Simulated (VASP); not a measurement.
# TlS (I4/mcm) in VASP: further runs

The runs below take TlS through single point, with r2SCAN.

Program: VASP 6.6.1. These are calculated values, not measurements. Logs are shortened: lines on timing, memory, paths and dates and some standing lists are left out, and cuts for length are marked.

### Step 1. The cell of the first run

The structure is tetragonal, space group I4/mcm (No. 140). Conventional cell: a = 7.871 Å, b = 7.871 Å, c = 6.903 Å, α = 90.00°, β = 90.00°, γ = 90.00°. Within 3.5 Å of Tl (site symmetry -42m) lie 4 S at 2.58 Å and 2 Tl at 3.45 Å. Within 4.5 Å of Tl (site symmetry 422) lie 8 S at 3.39 Å and 6 Tl at 3.45 to 3.94 Å. Within 3.4 Å of S (site symmetry m2m) lie 6 Tl at 2.58 to 3.39 Å.

### Step 2. Single point, r2SCAN

POSCAR

```
TlS
1.0
   -3.9356882500      3.9356882500      3.4516487700
    3.9356882500     -3.9356882500      3.4516487700
    3.9356882500      3.9356882500     -3.4516487700
Tl S
4 4
Direct
    0.7500000000      0.2500000000      0.5000000000
    0.2500000000      0.7500000000      0.5000000000
    0.2500000000      0.2500000000      0.0000000000
    0.7500000000      0.7500000000      0.0000000000
    0.6716785200      0.1716785200      0.8433570500
    0.1716785200      0.3283214800      0.5000000000
    0.3283214800      0.8283214800      0.1566429500
    0.8283214800      0.6716785200      0.5000000000
```

INCAR.step1

```
ALGO = Normal ; EDIFF = 1E-4
ENCUT = 520 ; GGA = PE
ISMEAR = -1 ; LASPH = True
LCHARG = False ; LREAL = False
LWAVE = True ; NBANDS = 48
NELM = 60 ; PREC = Accurate
SIGMA = 0.02
```

INCAR.step2

```
ALGO = Normal ; EDIFF = 1E-7
ENCUT = 520 ; ISIF = 2
ISMEAR = -1 ; ISTART = 1
LASPH = True ; LCHARG = True
LELF = True ; LMIXTAU = True
LREAL = False ; LVHAR = True
LWAVE = False ; METAGGA = R2SCAN
NBANDS = 48 ; NELM = 60
PREC = Accurate ; SIGMA = 0.02
```

KPOINTS

```
k-points
0
Gamma
  6 6 6
```

Potentials or basis: VASP PAW PBE potentials, release 64 (Tl_d, S).

Run with:

```bash
$ cat potpaw_PBE.64/Tl_d/POTCAR potpaw_PBE.64/S/POTCAR > POTCAR
$ cp INCAR.step1 INCAR
$ mpirun -np 1 vasp_std > vasp.out
$ cp INCAR.step2 INCAR
$ mpirun -np 1 vasp_std > vasp.out
```

OUTCAR:

```text
EDIFF = 1E-7
   ENCUT = 520
   ISIF = 2
   ISMEAR = -1
   ISTART = 1
   LASPH = True
   LREAL = False
   METAGGA = R2SCAN
   NELM = 60
   PREC = Accurate

 ion  position               nearest neighbor table
   1  0.750  0.250  0.500-   6 2.58   8 2.58   7 2.58   5 2.58   2 3.45   2 3.45   4 3.94   4 3.94
                             3 3.94   3 3.94
   2  0.250  0.750  0.500-   6 2.58   8 2.58   5 2.58   7 2.58   1 3.45   1 3.45   4 3.94   3 3.94
                             4 3.94   3 3.94
   3  0.250  0.250  0.000-   5 3.39   7 3.39   6 3.39   8 3.39   6 3.39   8 3.39   7 3.39   5 3.39
                             4 3.45   4 3.45   2 3.94   1 3.94   1 3.94   2 3.94
   4  0.750  0.750  0.000-   5 3.39   7 3.39   6 3.39   8 3.39   8 3.39   6 3.39   5 3.39   7 3.39
                             3 3.45   3 3.45   1 3.94   2 3.94   1 3.94   2 3.94
   5  0.672  0.172  0.843-   2 2.58   1 2.58   3 3.39   4 3.39   3 3.39   4 3.39
   6  0.172  0.328  0.500-   1 2.58   2 2.58   4 3.39   3 3.39   3 3.39   4 3.39
   7  0.328  0.828  0.157-   1 2.58   2 2.58   3 3.39   4 3.39   3 3.39   4 3.39
   8  0.828  0.672  0.500-   1 2.58   2 2.58   3 3.39   4 3.39   4 3.39   3 3.39

  LATTYP: Found a body centered tetragonal cell.
 ALAT       =     7.8713765000
 C/A-ratio  =     0.8770127487

  Lattice vectors:

 A1 = (  -3.9356882500,   3.9356882500,   3.4516487700)
 A2 = (   3.9356882500,  -3.9356882500,   3.4516487700)
 A3 = (   3.9356882500,   3.9356882500,  -3.4516487700)

Analysis of symmetry for initial positions (statically):
=====================================================================
 Subroutine PRICEL returns:
 Original cell was already a primitive cell.

 Routine SETGRP: Setting up the symmetry group for a
 body centered tetragonal supercell.

 Subroutine GETGRP returns: Found 16 space group operations
 (whereof  8 operations were pure point group operations)
 out of a pool of 16 trial point group operations.

The static configuration has the point symmetry C_4h.
 The point group associated with its full space group is D_4h.

Analysis of symmetry for dynamics (positions and initial velocities):
=====================================================================
 Subroutine PRICEL returns:
 Original cell was already a primitive cell.

 Routine SETGRP: Setting up the symmetry group for a
 body centered tetragonal supercell.

 Subroutine GETGRP returns: Found 16 space group operations
 (whereof  8 operations were pure point group operations)
 out of a pool of 16 trial point group operations.

The dynamic configuration has the point symmetry C_4h.
 The point group associated with its full space group is D_4h.

 Subroutine INISYM returns: Found 16 space group operations
 (whereof  8 operations are pure point group operations),
 and found     1 'primitive' translations

----------------------------------------------------------------------------------------

                                     Primitive cell

  volume of cell :     213.8592

  direct lattice vectors                    reciprocal lattice vectors
    -3.935688250  3.935688250  3.451648770     0.000000000  0.127042583  0.144858308
     3.935688250 -3.935688250  3.451648770     0.127042583  0.000000000  0.144858308
     3.935688250  3.935688250 -3.451648770     0.127042583  0.127042583  0.000000000

  length of vectors
     6.549287231  6.549287231  6.549287231     0.192675238  0.192675238  0.179665343

  position of ions in fractional coordinates (direct lattice)
     0.750000000  0.250000000  0.500000000
     0.250000000  0.750000000  0.500000000
     0.250000000  0.250000000  0.000000000
     0.750000000  0.750000000  0.000000000
     0.671678520  0.171678520  0.843357050
     0.171678520  0.328321480  0.500000000
     0.328321480  0.828321480  0.156642950
     0.828321480  0.671678520  0.500000000

  ion indices of the primitive-cell ions
   primitive index   ion index
                 1           1
                 2           2
                 3           3
                 4           4
                 5           5
                 6           6
                 7           7
                 8           8

----------------------------------------------------------------------------------------

 KPOINTS: k-points

Automatic generation of k-mesh.
 Grid dimensions read from file:
 generate k-points for:    6    6    6

 Generating k-lattice:

  Cartesian coordinates                     Fractional coordinates (reciprocal lattice)
     0.000000000  0.021173764  0.024143051     0.166666667  0.000000000  0.000000000
     0.021173764  0.000000000  0.024143051     0.000000000  0.166666667  0.000000000
     0.021173764  0.021173764  0.000000000     0.000000000  0.000000000  0.166666667

  Length of vectors
     0.032112540  0.032112540  0.029944224

  Shift w.r.t. Gamma in fractional coordinates (k-lattice)
     0.000000000  0.000000000  0.000000000

 Subroutine IBZKPT returns following result:
 ===========================================

 Found     30 irreducible k-points:

 Following reciprocal coordinates:
            Coordinates               Weight
  0.000000  0.000000  0.000000      1.000000
  0.166667  0.000000  0.000000      8.000000
  0.333333  0.000000  0.000000      8.000000
  0.500000  0.000000  0.000000      4.000000
  0.166667  0.166667  0.000000      8.000000
  0.333333  0.166667  0.000000     16.000000
[... 16 lines left out ...]
 -0.333333 -0.333333  0.166667      8.000000
 -0.166667 -0.333333  0.166667      8.000000
 [... further k-points ...]
   k-points           NKPTS =     30   k-points in BZ     NKDIM =     30   number of bands    NBANDS=     48
   number of dos      NEDOS =    301   number of ions     NIONS =      8
   total plane-waves  NPLWV = 125000
   dimension x,y,z NGX =    50 NGY =   50 NGZ =   50
   dimension x,y,z NGXF=   100 NGYF=  100 NGZF=  100
   ions per type =               4   4
   NGX,Y,Z   is equivalent  to a cutoff of  12.69, 12.69, 12.69 a.u.
   NGXF,Y,Z  is equivalent  to a cutoff of  25.38, 25.38, 25.38 a.u.
 SYSTEM =  unknown system
   PREC   = accura    normal or accurate (medium, high low for compatibility)
   ISTART =      1    job   : 0-new  1-cont  2-samecut
   ICHARG =      0    charge: 1-file 2-atom 10-const
   ISPIN  =      1    spin polarized calculation?
   LNONCOLLINEAR =      F non collinear calculations
   LSORBIT =      F    spin-orbit coupling
   LASPH  =      T    aspherical Exc in radial PAW
   ENCUT  =  520.0 eV  38.22 Ry    6.18 a.u.  12.18 12.18 12.18*2*pi/ulx,y,z
   NELM   =     60;   NELMIN=  2; NELMDL=  0     # of ELM steps
   EDIFF  = 0.1E-06   stopping-criterion for ELM
   LREAL  =      F    real-space projection
   EDIFFG = 0.1E-05   stopping-criterion for IOM
   NSW    =      0    number of steps for IOM
   IBRION =     -1    ionic relax: 0-MD 1-quasi-New 2-CG
   NFREE  =      0    steps in history (QN), initial steepest desc. (CG)
   ISIF   =      2    stress and relaxation
   ISYM   =      2    0-nonsym 1-usesym 2-fastsym
   POTIM  = 0.5000    time-step for ionic-motion
   TEBEG  =    0.0;   TEEND  =   0.0 temperature during run
   PSTRESS=    0.0 pullay stress
   NELECT =      76.0000    total number of electrons
   NUPDOWN=      -1.0000    fix difference up-down
   EMIN   =  10.00;   EMAX   =-10.00  energy-range for DOS
   EFERMI =   0.00;   METHOD = LEGACY
   ISMEAR =    -1;   SIGMA  =   0.02  broadening in eV -4-tet -1-fermi 0-gaus
   EFERMI_NEDOS =   21; number of points for ismear=-14 and -15
   IALGO  =     38    algorithm
   IMIX   =      4    mixing-type and parameters
     AMIX     =   0.40;   BMIX     =  1.00
     AMIX_MAG =   1.60;   BMIX_MAG =  1.00
  volume/ion in A,a.u.               =      26.73       180.40
  Fermi-wavevector in a.u.,A,eV,Ry     =   1.159587  2.191302 18.294968  1.344642
  Thomas-Fermi vector in A             =   2.296178
   LORBIT       =      0    0 simple, 1 ext, 2 COOP (PROOUT), +10 PAW based schemes
   METAGGA = R2SCAN    functional components
   LHFCALC =     F    Hartree Fock is set to
   AEXX    =    0.0000 exact exchange contribution
   IVDW    =     0    specifies the selected vdW correction
   LEPSILON=     F    determine dielectric tensor
   LRPA    =     F    only Hartree local field effects (RPA)
 non-spin polarized calculation
  energy-cutoff  :      520.00
  volume of cell :      213.86
 maximum number of plane-waves:      5808
 NGX is ok and might be reduce to    50
   NGX = 25   NGY = 25   NGZ = 25

 number of electron      76.0000007 magnetization

 Free energy of the ion-electron system (eV)
  ---------------------------------------------------
  ext. energy  EPLUGINS =         0.00000000
  ---------------------------------------------------
  free energy    TOTEN  =      -247.31348901 eV

  energy without entropy =     -247.31348901  energy(sigma->0) =     -247.31348901

 E-fermi :   4.5410     XC(G=0):  -9.9182

 val. band max:        4.1270521691   @ k =   0.5000   0.5000   0.5000
 cond. band min:       5.0364718233   @ k =   0.3333   0.3333   0.1667
 fundamental gap:      0.9094196542
 Fermi energy:         4.5410247931

 k-point     1 :       0.0000    0.0000    0.0000
  band No.  band energies     occupation
      1      -9.5681      2.00000
      2      -9.1666      2.00000
      3      -9.1666      2.00000
      4      -9.0207      2.00000
      5      -7.6790      2.00000
      6      -7.5559      2.00000
[... 40 lines left out ...]
     47       9.6669      0.00000
     48      11.1904      0.00000

 k-point     2 :       0.1667    0.0000    0.0000
  band No.  band energies     occupation
      1      -9.5026      2.00000
      2      -9.1650      2.00000
      3      -9.1596      2.00000
      4      -9.0178      2.00000
      5      -7.6543      2.00000
      6      -7.5322      2.00000
[... 1114 lines left out ...]
 k-point    24 :      -0.1667   -0.3333    0.1667
  band No.  band energies     occupation
      1      -9.2287      2.00000
      2      -9.1676      2.00000
      3      -9.1550      2.00000
      4      -9.0495      2.00000
      5      -7.6092      2.00000
      6      -7.6092      2.00000
[... 40 lines left out ...]
     47       9.7278      0.00000
     48       9.7910      0.00000

 [... further k-points ...]

------------------------ aborting loop because EDIFF is reached ----------------------------------------

  FORCE on cell =-STRESS in cart. coord.  units (eV):
  Direction    XX          YY          ZZ          XY          YZ          ZX
  --------------------------------------------------------------------------------------
  -------------------------------------------------------------------------------------
  Total       -0.0679320     -0.0679320     -0.1585207      0.0000000      0.0000000      0.0000000
  in kB       -0.5089288     -0.5089288     -1.1875957      0.0000000      0.0000000      0.0000000
  external PRESSURE =      -0.7351511 kB  Pullay stress =       0.0000000 kB

 VOLUME and BASIS-vectors are now :
 -----------------------------------------------------------------------------
  energy-cutoff  :      520.00
  volume of cell :      213.86
      direct lattice vectors                 reciprocal lattice vectors
    -3.935688250  3.935688250  3.451648770     0.000000000  0.127042583  0.144858308
     3.935688250 -3.935688250  3.451648770     0.127042583  0.000000000  0.144858308
     3.935688250  3.935688250 -3.451648770     0.127042583  0.127042583  0.000000000

 POSITION                                       TOTAL-FORCE (eV/Angst)
 -----------------------------------------------------------------------------------
      0.00000      3.93569      1.72582        -0.000000      0.000000      0.000000
      3.93569      0.00000      1.72582         0.000000      0.000000      0.000000
      0.00000      0.00000      1.72582        -0.000000      0.000000      0.000000
      0.00000      0.00000      5.17747         0.000000      0.000000      0.000000
      1.35135      5.28703     -0.00000        -0.008719     -0.008719     -0.000000
      2.58434      1.35135      0.00000         0.008719     -0.008719     -0.000000
      2.58434     -1.35135      3.45165         0.008719      0.008719      0.000000
      1.35135      2.58434      3.45165        -0.008719      0.008719      0.000000
 -----------------------------------------------------------------------------------
    total drift:                               -0.000000      0.000000     -0.000000

  FREE ENERGIE OF THE ION-ELECTRON SYSTEM (eV)
  ---------------------------------------------------
  free  energy   TOTEN  =      -247.3134890144 eV

  energy  without entropy=     -247.3134890144  energy(sigma->0) =     -247.31348901
```

Wall time 61 min (1 thread of Intel Xeon 8259CL, shared host); peak memory 0.53 GiB.

Results:

```
Free energy            : -247.3135 eV
Pressure               : -0.1 GPa
Largest force          : 0.012 eV/Å
Band gap on the k mesh : 0.91 eV (least direct gap 1.33 eV)
```

Forces on the atoms (eV/Å):
```
Tl   0.000  0.000  0.000
Tl   0.000  0.000  0.000
Tl   0.000  0.000  0.000
Tl   0.000  0.000  0.000
S   -0.009 -0.009  0.000
S    0.009 -0.009  0.000
S    0.009  0.009  0.000
S   -0.009  0.009  0.000
```

Levels at points of the mesh, in eV from the valence-band top:
```
           k point  band 35  band 36  band 37  band 38  band 39  band 40  band 41  band 42
(0.00, 0.00, 0.00)    -1.45    -1.15    -1.15    -1.08     1.56     2.04     3.38     4.62
(0.50, 0.00, 0.00)    -1.42    -1.42    -1.11    -1.11     1.56     1.56     3.71     3.71
(0.50, 0.50, 0.00)    -1.63    -1.44    -1.14    -0.70     1.41     1.62     2.19     3.53
(0.50, 0.50, 0.50)    -1.56    -1.56    -1.13     0.00     1.33     1.95     2.64     3.06
```

Caveat: the PAW data sets were made with another functional, which shifts forces and pressure a little; spin-orbit coupling is left out, which moves the levels of the heavy elements. r2SCAN opens gaps a little over a GGA but as a rule still falls short of measured ones.

### Step 3. Single point, r2SCAN

This run uses another cell than the first one, of 26.20 Å³/atom.

POSCAR

```
TlS
1.0
   -3.9092734400      3.9092734400      3.4284826400
    3.9092734400     -3.9092734400      3.4284826400
    3.9092734400      3.9092734400     -3.4284826400
Tl S
4 4
Direct
    0.7500000000      0.2500000000      0.5000000000
    0.2500000000      0.7500000000      0.5000000000
    0.2500000000      0.2500000000      0.0000000000
    0.7500000000      0.7500000000      0.0000000000
    0.6731834593      0.1731834593      0.8463669185
    0.1731834593      0.3268165407      0.5000000000
    0.3268165407      0.8268165407      0.1536330815
    0.8268165407      0.6731834593      0.5000000000
```

INCAR.step1

```
SYSTEM = TlS
PREC = Accurate ; ENCUT = 520
ISMEAR = -1 ; SIGMA = 0.02
LREAL = .FALSE. ; LASPH = .TRUE.
NELM = 60 ; NBANDS = 48
GGA = PE ; ALGO = Normal
EDIFF = 1E-4 ; LWAVE = .TRUE.
LCHARG = .FALSE.
```

INCAR.step2

```
SYSTEM = TlS
PREC = Accurate ; ENCUT = 520
EDIFF = 1E-7 ; ISMEAR = -1
SIGMA = 0.02 ; LREAL = .FALSE.
LASPH = .TRUE. ; NELM = 60
ALGO = Normal ; ISIF = 2
LWAVE = .FALSE. ; LCHARG = .FALSE.
METAGGA = R2SCAN ; LMIXTAU = .TRUE.
NBANDS = 48 ; ISTART = 1
```

KPOINTS

```
regular mesh
0
G
  6 6 6
  0 0 0
```

Potentials or basis: VASP PAW PBE potentials, release 64 (Tl_d, S).

Run with:

```bash
$ cat potpaw_PBE.64/Tl_d/POTCAR potpaw_PBE.64/S/POTCAR > POTCAR
$ cp INCAR.step1 INCAR
$ mpirun -np 1 vasp_std > vasp.out
$ cp INCAR.step2 INCAR
$ mpirun -np 1 vasp_std > vasp.out
```

Wall time 9 min (1 thread of Intel Xeon 6975P-C (Granite Rapids), shared host); peak memory 0.5 GiB.

The run converged. Its results:

```yaml
Free_energy: -247.3044 eV
Pressure: 0.6 GPa
Largest_force: 0.010 eV/Å
Band_gap_on_the_k_mesh: 0.82 eV (least direct gap 1.28 eV)
```

Forces in eV/Å, atoms in the order of the input:
```
Tl   0.000  0.000  0.000
Tl   0.000  0.000  0.000
Tl   0.000  0.000  0.000
Tl   0.000  0.000  0.000
S   -0.007 -0.007  0.000
S    0.007 -0.007  0.000
S    0.007  0.007  0.000
S   -0.007  0.007  0.000
```

Stress tensor (GPa, compression positive):
```
0.51 0.00 0.00
0.00 0.51 0.00
0.00 0.00 0.71
```

Levels at points of the mesh, in eV from the valence-band top:
```
           k point  band 34  band 35  band 36  band 37  band 38  band 39  band 40  band 41  band 42  band 43
(0.00, 0.00, 0.00)    -3.02    -1.52    -1.27    -1.27    -1.16     1.48     1.97     3.40     4.63     4.63
(0.50, 0.00, 0.00)    -1.89    -1.52    -1.52    -1.17    -1.17     1.49     1.49     3.68     3.68     3.95
(0.50, 0.50, 0.00)    -1.88    -1.73    -1.54    -1.26    -0.75     1.34     1.59     2.17     3.47     3.51
(0.50, 0.50, 0.50)    -2.16    -1.66    -1.66    -1.22     0.00     1.28     1.89     2.61     3.01     3.01
```

Caveat: the PAW data sets were made with another functional, which shifts forces and pressure a little; spin-orbit coupling is left out, which moves the levels of the heavy elements.
